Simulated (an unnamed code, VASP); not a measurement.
# Cross-check of BaS between VASP and the unnamed code

Aim: how closely do two programs agree when they are given the same cell, functional and k mesh?

Main program and level: unnamed code; plane waves, with VASP 6.6.1 beside it; zone-centre phonons at LDA.

## 1. Set-up

The structure is cubic, space group Fm-3m (No. 225). Conventional cell: a = 6.365 Å, b = 6.365 Å, c = 6.365 Å, α = 90.00°, β = 90.00°, γ = 90.00°. Ba has 6 S at 3.18 Å nearest. S has 6 Ba at 3.18 Å nearest. Farther neighbours and most contacts between anions are not listed.

Structure file:

```cif
data_structure
_symmetry_space_group_name_H-M 'Fm-3m'
_symmetry_Int_Tables_number 225
_cell_length_a 6.3652
_cell_length_b 6.3652
_cell_length_c 6.3652
_cell_angle_alpha 90.000
_cell_angle_beta 90.000
_cell_angle_gamma 90.000
_cell_volume 257.89
loop_
_atom_site_label
_atom_site_type_symbol
_atom_site_symmetry_multiplicity
_atom_site_Wyckoff_symbol
_atom_site_fract_x
_atom_site_fract_y
_atom_site_fract_z
_atom_site_occupancy
Ba1 Ba 4 a 0.00000 0.00000 0.00000 1
S1 S 4 b 0.50000 0.00000 0.00000 1
```

## 2. VASP: zone-centre phonons, LDA

Second derivatives magnify differences that forces hide, and they need a tight electronic threshold.

Lines of VASP's logs that name or quote its potential files are left out.

Contents of INCAR:

```
SYSTEM = BaS
PREC = Accurate
ENCUT = 500
EDIFF = 1E-08
NELM = 100
ISMEAR = 0
SIGMA = 0.03
LREAL = .FALSE.
ALGO = Normal
GGA = CA
NBANDS = 14
LORBIT = 11
LWAVE = .FALSE.
LCHARG = .FALSE.
KPAR = 4
IBRION = 8
LEPSILON = .TRUE.
LPEAD = .TRUE.
ISIF = 2
```

Contents of POSCAR:

```
BaS
1.0
    0.0000000000      3.1826157324      3.1826157324
    3.1826157324      0.0000000000      3.1826157324
    3.1826157324      3.1826157324      0.0000000000
Ba S
1 1
Direct
    0.0000000000      0.0000000000      0.0000000000
    0.5000000000      0.5000000000      0.5000000000
```

Contents of KPOINTS:

```
Automatic mesh
0
Gamma
12 12 12
0 0 0
```

The projector-augmented-wave data sets are Ba_sv and S (LDA family, release 64).

Launch:

```sh
> mpirun -np 4 vasp_std
```

Numbers of over 12 decimals in the logs are rounded to 6 here.

Log:

```text
[banner, memory and clock lines left out]
running    4 mpi-ranks, on    1 nodes
 distrk:  each k-point on    1 cores,    4 groups
 distr:  one band on    1 cores,    1 groups

 POSCAR found type information on POSCAR BaS
 POSCAR found :  2 types and       2 ions
 LDA part: xc-table for (Slater(with rela. corr.)+CA(PZ))
 , standard interpolation
 POSCAR, INCAR and KPOINTS ok, starting setup
 FFT: planning ... GRIDC
 FFT: planning ... GRID_SOFT
 FFT: planning ... GRID
 WAVECAR not read
 entering main loop
       N       E                     dE             d eps       ncg     rms          rms(c)
DAV:   1     0.813784711223E+02    0.81378E+02   -0.68081E+03  2016   0.969E+02
DAV:   2    -0.690892322748E+01   -0.88287E+02   -0.80683E+02  2724   0.174E+02
DAV:   3    -0.115876846754E+02   -0.46788E+01   -0.46474E+01  2794   0.424E+01
DAV:   4    -0.116899890880E+02   -0.10230E+00   -0.10228E+00  2718   0.632E+00
DAV:   5    -0.116912748790E+02   -0.12858E-02   -0.12857E-02  2884   0.605E-01    0.491E+00
DAV:   6    -0.111937564173E+02    0.49752E+00   -0.78958E-01  2364   0.520E+00    0.344E+00
DAV:   7    -0.111717919460E+02    0.21964E-01   -0.15687E-01  2650   0.216E+00    0.194E+00
DAV:   8    -0.111674839944E+02    0.43080E-02   -0.20593E-02  2262   0.855E-01    0.194E-01
DAV:   9    -0.111665116244E+02    0.97237E-03   -0.30062E-03  2514   0.332E-01    0.144E-01
DAV:  10    -0.111666810392E+02   -0.16941E-03   -0.24746E-04  2292   0.115E-01    0.286E-02
DAV:  11    -0.111666682952E+02    0.12744E-04   -0.55591E-05  2660   0.435E-02    0.159E-02
DAV:  12    -0.111666690331E+02   -0.73791E-06   -0.47737E-06  2264   0.130E-02    0.918E-03
DAV:  13    -0.111666690840E+02   -0.50969E-07   -0.43583E-07  2532   0.431E-03    0.771E-04
DAV:  14    -0.111666690675E+02    0.16569E-07   -0.57760E-08  2430   0.175E-03    0.603E-04
DAV:  15    -0.111666690678E+02   -0.36539E-09   -0.46364E-09  1416   0.463E-04
   1 F= -.11166669E+02 E0= -.11166669E+02  d E =-.418287E-26
 Linear response reoptimize wavefunctions to high precision
DAV:   1    -0.111666690679E+02   -0.74351E-10   -0.62227E-10  1720   0.156E-04
 Linear response to external field (no local field effect), progress :
  Direction:   1
       N       E                     dE             d eps       ncg     rms          rms(c)
RMM:   1    -0.105901429864E+01   -0.10590E+01   -0.47781E+00  2066   0.400E+00
RMM:   2    -0.109849158285E+01   -0.39477E-01   -0.11376E-01  2363   0.950E-01
RMM:   3    -0.110162346432E+01   -0.31319E-02   -0.68411E-03  2463   0.245E-01
RMM:   4    -0.110188845104E+01   -0.26499E-03   -0.50946E-04  2545   0.670E-02
RMM:   5    -0.110190808582E+01   -0.19635E-04   -0.47104E-05  2553   0.202E-02
RMM:   6    -0.110190991558E+01   -0.18298E-05   -0.61624E-05  2393   0.627E-03
RMM:   7    -0.110191009988E+01   -0.18430E-06   -0.18445E-04  2273   0.218E-03
RMM:   8    -0.110191012447E+01   -0.24593E-07    0.11168E-05  2363   0.744E-04
RMM:   9    -0.110191012655E+01   -0.20733E-08   -0.27766E-05  2114   0.238E-04
RMM:  10    -0.110191012498E+01    0.15652E-08    0.25061E-06  1239   0.932E-05
RMM:  11    -0.110191011749E+01    0.74877E-08   -0.35026E-06   382   0.580E-05
RMM:  12    -0.110191012310E+01   -0.56108E-08    0.18303E-08   122   0.520E-05
 change of polarisation eV/A/(eV/A) component  1 :     2.204     0.303     0.086
 dielectric tensor                  component  1 :     7.185     0.851     0.241
 Linear response to external field (no local field effect), progress :
  Direction:   2
       N       E                     dE             d eps       ncg     rms          rms(c)
RMM:   1    -0.719143745368E+00   -0.71914E+00   -0.31743E+00  2077   0.342E+00
RMM:   2    -0.746701078579E+00   -0.27557E-01   -0.65977E-02  2387   0.797E-01
RMM:   3    -0.748662740928E+00   -0.19617E-02   -0.45410E-03  2495   0.214E-01
RMM:   4    -0.748834615473E+00   -0.17187E-03   -0.31508E-04  2570   0.583E-02
RMM:   5    -0.748846886321E+00   -0.12271E-04   -0.28599E-05  2576   0.178E-02
RMM:   6    -0.748848035132E+00   -0.11488E-05   -0.35187E-05  2452   0.562E-03
RMM:   7    -0.748848164770E+00   -0.12964E-06   -0.69965E-05  2317   0.201E-03
RMM:   8    -0.748848177849E+00   -0.13080E-07   -0.94411E-06  2423   0.695E-04
RMM:   9    -0.748848180057E+00   -0.22071E-08   -0.10479E-05  2194   0.221E-04
RMM:  10    -0.748848175083E+00    0.49738E-08   -0.10318E-06  1239   0.885E-05
RMM:  11    -0.748848175316E+00   -0.23323E-09   -0.13281E-06   365   0.571E-05
RMM:  12    -0.748848177059E+00   -0.17428E-08   -0.21920E-07   104   0.529E-05
RMM:  13    -0.748848177054E+00    0.46599E-11   -0.23071E-07    71   0.527E-05
RMM:  14    -0.748848177050E+00    0.40782E-11   -0.22678E-07    67   0.526E-05
 change of polarisation eV/A/(eV/A) component  2 :     0.303     1.498    -0.085
 dielectric tensor                  component  2 :     0.851     5.203    -0.238
 Linear response to external field (no local field effect), progress :
  Direction:   3
       N       E                     dE             d eps       ncg     rms          rms(c)
RMM:   1    -0.646835069602E+00   -0.64684E+00   -0.22846E+00  2010   0.348E+00
RMM:   2    -0.657928027619E+00   -0.11093E-01   -0.77653E-02  2276   0.795E-01
RMM:   3    -0.659849197637E+00   -0.19212E-02   -0.41816E-03  2364   0.195E-01
RMM:   4    -0.660004354856E+00   -0.15516E-03   -0.31699E-04  2418   0.523E-02
[...]
RMM:  12    -0.793035437878E+00    0.20872E-06   -0.19831E-06  8087   0.105E-04    0.227E-05
RMM:  13    -0.793035415656E+00    0.22222E-07   -0.11958E-07  5629   0.596E-05    0.696E-06
 change of polarisation eV/A/(eV/A) component  1 :     1.469     0.165     0.067
 dielectric tensor                  component  1 :     5.123     0.464     0.187
 Linear response to external field, progress :
  Direction:   2
       N       E                     dE             d eps       ncg     rms          rms(c)
RMM:   1    -0.808328006661E+00   -0.80833E+00   -0.34126E+00  4610   0.363E+00
RMM:   2    -0.834226112907E+00   -0.25898E-01   -0.85401E-02  5225   0.848E-01    0.160E+00
RMM:   3    -0.762160849799E+00    0.72065E-01   -0.13039E-01  7780   0.139E+00    0.790E-01
RMM:   4    -0.773175861353E+00   -0.11015E-01   -0.54747E-02  8824   0.965E-01    0.249E-01
RMM:   5    -0.790571741454E+00   -0.17396E-01   -0.18524E-03  8074   0.250E-01    0.561E-02
RMM:   6    -0.792086320108E+00   -0.15146E-02   -0.21800E-04  9023   0.654E-02    0.142E-02
RMM:   7    -0.792673142249E+00   -0.58682E-03   -0.88095E-05 10198   0.186E-02    0.593E-03
RMM:   8    -0.792819347172E+00   -0.14620E-03   -0.10327E-04  9643   0.630E-03    0.203E-03
RMM:   9    -0.792814397039E+00    0.49501E-05    0.59650E-06 10412   0.202E-03    0.499E-04
RMM:  10    -0.792819925552E+00   -0.55285E-05   -0.17042E-05  9834   0.849E-04    0.548E-05
RMM:  11    -0.792820544825E+00   -0.61927E-06    0.42949E-07 10607   0.297E-04    0.501E-05
RMM:  12    -0.792820054246E+00    0.49058E-06   -0.24289E-06  8186   0.105E-04    0.240E-05
RMM:  13    -0.792820189499E+00   -0.13525E-06   -0.10989E-07  5640   0.590E-05    0.789E-06
 change of polarisation eV/A/(eV/A) component  2 :     0.140     1.468     0.025
 dielectric tensor                  component  2 :     0.394     5.121     0.071
 Linear response to external field, progress :
  Direction:   3
       N       E                     dE             d eps       ncg     rms          rms(c)
RMM:   1    -0.808327001064E+00   -0.80833E+00   -0.34126E+00  4610   0.363E+00
RMM:   2    -0.834232911415E+00   -0.25906E-01   -0.85475E-02  5226   0.848E-01    0.160E+00
RMM:   3    -0.762172842464E+00    0.72060E-01   -0.13053E-01  7788   0.139E+00    0.790E-01
RMM:   4    -0.773173803729E+00   -0.11001E-01   -0.54726E-02  8823   0.965E-01    0.249E-01
RMM:   5    -0.790573038481E+00   -0.17399E-01   -0.18498E-03  8070   0.250E-01    0.561E-02
RMM:   6    -0.792082458760E+00   -0.15094E-02   -0.22353E-04  9023   0.655E-02    0.143E-02
RMM:   7    -0.792673364823E+00   -0.59091E-03   -0.33814E-05 10212   0.185E-02    0.587E-03
RMM:   8    -0.792818035648E+00   -0.14467E-03   -0.95748E-05  9641   0.620E-03    0.201E-03
RMM:   9    -0.792813210175E+00    0.48255E-05    0.20671E-06 10435   0.198E-03    0.487E-04
RMM:  10    -0.792818995495E+00   -0.57853E-05   -0.14154E-05  9809   0.835E-04    0.582E-05
RMM:  11    -0.792819487122E+00   -0.49163E-06    0.55229E-08 10618   0.295E-04    0.536E-05
RMM:  12    -0.792819228796E+00    0.25833E-06   -0.20832E-06  8200   0.104E-04    0.231E-05
RMM:  13    -0.792819307681E+00   -0.78885E-07   -0.71307E-08  5649   0.583E-05    0.821E-06
 change of polarisation eV/A/(eV/A) component  3 :     0.037     0.123     1.468
 dielectric tensor                  component  3 :     0.103     0.346     5.121
 Linear response DOF=           2
 Linear response progress:
  Degree of freedom:   1/  2
       N       E                     dE             d eps       ncg     rms          rms(c)
RMM:   1    -0.190313506108E+00   -0.19031E+00    0.19884E-01  8137   0.267E+00
RMM:   2    -0.197106070510E+00   -0.67926E-02   -0.23929E-02  8359   0.638E-01    0.862E-02
RMM:   3    -0.198002120048E+00   -0.89605E-03   -0.18124E-03  9810   0.185E-01    0.618E-02
RMM:   4    -0.198306155250E+00   -0.30404E-03   -0.16071E-04  8815   0.743E-02    0.148E-02
RMM:   5    -0.198418471534E+00   -0.11232E-03   -0.12644E-05  9746   0.192E-02    0.696E-03
RMM:   6    -0.198505337375E+00   -0.86866E-04   -0.17895E-06  9139   0.824E-03    0.111E-03
RMM:   7    -0.198500188239E+00    0.51491E-05   -0.22871E-07 10109   0.205E-03    0.537E-04
RMM:   8    -0.198505794497E+00   -0.56063E-05   -0.40300E-08 10090   0.703E-04    0.112E-04
RMM:   9    -0.198505566723E+00    0.22777E-06    0.35038E-08 10254   0.260E-04    0.685E-05
RMM:  10    -0.198505805558E+00   -0.23884E-06    0.53576E-08 10126   0.101E-04    0.203E-05
RMM:  11    -0.198505832155E+00   -0.26597E-07    0.13949E-08 10584   0.399E-05    0.679E-06
RMM:  12    -0.198505839956E+00   -0.78011E-08    0.17361E-08 10731   0.181E-05    0.155E-06
 first order change of Fermi-energy  -0.39003E-04
 force on displaced ion       1 direction 1 :  -1.972   0.000   0.000
 Born effective charge ion    1 direction 1 :   2.623   0.000   0.000
 Linear response progress:
  Degree of freedom:   2/  2
       N       E                     dE             d eps       ncg     rms          rms(c)
RMM:   1    -0.111558759108E+00   -0.11156E+00   -0.10648E-03 10318   0.168E+00
RMM:   2    -0.109578295688E+00    0.19805E-02   -0.30966E-03  7619   0.283E-01    0.833E-02
RMM:   3    -0.110063966855E+00   -0.48567E-03   -0.38599E-04  7514   0.802E-02    0.384E-02
RMM:   4    -0.110576884197E+00   -0.51292E-03   -0.19153E-04  7771   0.509E-02    0.161E-02
RMM:   5    -0.110571841063E+00    0.50431E-05   -0.21009E-05  8676   0.199E-02    0.768E-03
RMM:   6    -0.110576223646E+00   -0.43826E-05   -0.18332E-06  9784   0.432E-03    0.611E-03
RMM:   7    -0.110585925889E+00   -0.97022E-05    0.88762E-06  9039   0.236E-03    0.298E-03
RMM:   8    -0.110586702449E+00   -0.77656E-06    0.16712E-05  9596   0.822E-04    0.125E-03
RMM:   9    -0.110588069113E+00   -0.13667E-05    0.47775E-06  9687   0.286E-04    0.484E-04
RMM:  10    -0.110588199025E+00   -0.12991E-06    0.51940E-06 10228   0.116E-04    0.255E-04
RMM:  11    -0.110588206410E+00   -0.73855E-08    0.10188E-06 10340   0.442E-05    0.911E-05
RMM:  12    -0.110588282548E+00   -0.76138E-07    0.44802E-07  9921   0.226E-05    0.300E-05
RMM:  13    -0.110588299828E+00   -0.17281E-07    0.24258E-07 10183   0.110E-05    0.937E-06
RMM:  14    -0.110588294146E+00    0.56824E-08    0.53588E-08  8551   0.716E-06    0.156E-06
 first order change of Fermi-energy   0.58867E-04
 force on displaced ion       2 direction 1 :  -1.966   0.000   0.000
 Born effective charge ion    2 direction 1 :  -2.623   0.000   0.000
 Born effective charges drift removed
 Linear response finished
```

OUTCAR, selected parts (step 2):

```text
ion  position               nearest neighbor table
   1  0.000  0.000  0.000-   2 3.18   2 3.18   2 3.18   2 3.18   2 3.18   2 3.18
   2  0.500  0.500  0.500-   1 3.18   1 3.18   1 3.18   1 3.18   1 3.18   1 3.18

  LATTYP: Found a face centered cubic cell.
 ALAT       =     6.3652314648

 Subroutine GETGRP returns: Found 48 space group operations
 (whereof 48 operations were pure point group operations)

The static configuration has the point symmetry O_h .

 Found     72 irreducible k-points:

   k-points           NKPTS =     72   k-points in BZ     NKDIM =     72   number of bands    NBANDS=     14

   dimension x,y,z NGX =    36 NGY =   36 NGZ =   36
   dimension x,y,z NGXF=    72 NGYF=   72 NGZF=   72

   ENCUT  =  500.0 eV  36.75 Ry    6.06 a.u.   8.21  8.21  8.21*2*pi/ulx,y,z

   NELECT =      16.0000    total number of electrons

 k-points in reciprocal lattice and weights: Automatic mesh
   0.00000000  0.00000000  0.00000000       0.001
   0.08333333  0.00000000  0.00000000       0.005
   0.16666667  0.00000000  0.00000000       0.005
   0.25000000  0.00000000  0.00000000       0.005
   0.33333333  0.00000000  0.00000000       0.005
   0.41666667  0.00000000  0.00000000       0.005
   0.50000000  0.00000000  0.00000000       0.002
   0.08333333  0.08333333  0.00000000       0.003
   0.16666667  0.08333333  0.00000000       0.014
[...]
-0.33333333  0.50000000  0.16666667       0.007
  -0.25000000  0.50000000  0.25000000       0.003

 average (electrostatic) potential at core
       1 -35.9867       2 -88.3233

  Total       -0.5611132     -0.5611132     -0.5611132      0.0000000     -0.0000000      0.0000000
  in kB      -13.9437131    -13.9437131    -13.9437131      0.0000000     -0.0000000      0.0000000
  external PRESSURE =     -13.9437131 kB  Pullay stress =       0.0000000 kB

  energy-cutoff  :      500.00
  volume of cell :       64.47
      direct lattice vectors                 reciprocal lattice vectors
     0.000000000  3.182615732  3.182615732    -0.157103478  0.157103478  0.157103478
     3.182615732  0.000000000  3.182615732     0.157103478 -0.157103478  0.157103478
     3.182615732  3.182615732  0.000000000     0.157103478  0.157103478 -0.157103478

 POSITION                                       TOTAL-FORCE (eV/Angst)
 -----------------------------------------------------------------------------------
      0.00000      0.00000      0.00000        -0.000000     -0.000000      0.000000
      3.18262      3.18262      3.18262         0.000000      0.000000     -0.000000
 -----------------------------------------------------------------------------------
    total drift:                                0.000000      0.000000      0.000000

 MACROSCOPIC STATIC DIELECTRIC TENSOR (including local field effects in DFT)
 ------------------------------------------------------
           5.121829     0.000000     0.000000
           0.000000     5.121829     0.000000
          -0.000000    -0.000000     5.121829
 ------------------------------------------------------

 PIEZOELECTRIC TENSOR (including local field effects)  for field in x, y, z        (C/m^2)
          XX          YY          ZZ          XY          YZ          ZX
  --------------------------------------------------------------------------------
  x     0.00000     0.00000     0.00000     0.00000     0.00000     0.00000
  y     0.00000     0.00000     0.00000     0.00000     0.00000     0.00000
  z     0.00000     0.00000     0.00000     0.00000     0.00000     0.00000

 BORN EFFECTIVE CHARGES (including local field effects) (in |e|, cummulative output)
 ---------------------------------------------------------------------------------
 ion    1
    1     2.62299     0.00000     0.00000
    2     0.00000     2.62299     0.00000
    3     0.00000     0.00000     2.62299
 ion    2
    1    -2.62299     0.00000     0.00000
    2     0.00000    -2.62299     0.00000
    3     0.00000     0.00000    -2.62299

 Eigenvectors and eigenvalues of the dynamical matrix
 ----------------------------------------------------

   1 f  =    4.300946 THz    27.023642 2PiTHz  143.464122 cm-1    17.787276 meV
             X         Y         Z           dx          dy          dz
      0.000000  0.000000  0.000000     0.000000    0.435614    0.000000
      3.182616  3.182616  3.182616     0.000000   -0.900134    0.000000

   2 f  =    4.300946 THz    27.023642 2PiTHz  143.464122 cm-1    17.787276 meV
             X         Y         Z           dx          dy          dz
      0.000000  0.000000  0.000000    -0.435614    0.000000    0.000000
      3.182616  3.182616  3.182616     0.900134    0.000000    0.000000

   3 f  =    4.300946 THz    27.023642 2PiTHz  143.464122 cm-1    17.787276 meV
             X         Y         Z           dx          dy          dz
      0.000000  0.000000  0.000000     0.000000    0.000000   -0.435614
      3.182616  3.182616  3.182616     0.000000    0.000000    0.900134

   4 f/i=    0.002523 THz     0.015850 2PiTHz    0.084143 cm-1     0.010432 meV
             X         Y         Z           dx          dy          dz
      0.000000  0.000000  0.000000     0.000000   -0.900134    0.000000
      3.182616  3.182616  3.182616     0.000000   -0.435614    0.000000

   5 f/i=    0.002523 THz     0.015850 2PiTHz    0.084143 cm-1     0.010432 meV
             X         Y         Z           dx          dy          dz
      0.000000  0.000000  0.000000     0.900134    0.000000    0.000000
      3.182616  3.182616  3.182616     0.435614    0.000000    0.000000

   6 f/i=    0.002523 THz     0.015850 2PiTHz    0.084143 cm-1     0.010432 meV
             X         Y         Z           dx          dy          dz
      0.000000  0.000000  0.000000     0.000000    0.000000    0.900134
      3.182616  3.182616  3.182616     0.000000    0.000000    0.435614

 MACROSCOPIC STATIC DIELECTRIC TENSOR IONIC CONTRIBUTION
 ------------------------------------------------------
           9.804842    -0.000000     0.000000
          -0.000000     9.804842    -0.000000
           0.000000    -0.000000     9.804842
 ------------------------------------------------------

 ELASTIC MODULI CONTR FROM IONIC RELAXATION (kBar)
 Direction    XX          YY          ZZ          XY          YZ          ZX
 --------------------------------------------------------------------------------
 XX           0.0000      0.0000      0.0000      0.0000      0.0000      0.0000
 YY           0.0000      0.0000      0.0000      0.0000      0.0000      0.0000
 ZZ           0.0000      0.0000      0.0000      0.0000      0.0000      0.0000
 XY           0.0000      0.0000      0.0000      0.0000      0.0000      0.0000
 YZ           0.0000      0.0000      0.0000      0.0000      0.0000      0.0000
 ZX           0.0000      0.0000      0.0000      0.0000      0.0000      0.0000
 --------------------------------------------------------------------------------

 PIEZOELECTRIC TENSOR IONIC CONTR  for field in x, y, z        (C/m^2)
          XX          YY          ZZ          XY          YZ          ZX
  --------------------------------------------------------------------------------
  x     0.00000     0.00000     0.00000     0.00000     0.00000     0.00000
  y     0.00000     0.00000     0.00000     0.00000     0.00000     0.00000
  z     0.00000     0.00000     0.00000     0.00000     0.00000     0.00000
```

Harder data sets than Ba_sv exist (the GW ones), and pressures, volumes and forces can shift noticeably with them.

(Continued in part 2 of 2.)

[Lines on the potential files, build, host, timing and source positions are cut from VASP's logs without a mark.]

[Logs are printed without paths, hosts, clocks, repeated set-up lines and the standing remarks that a program may print on its own settings, such as how far it seeks lower states.]

[Hosts, paths, dates, database ids (printed as entryN), source tags and the programs' standing remarks are cut or masked in the printed files.]
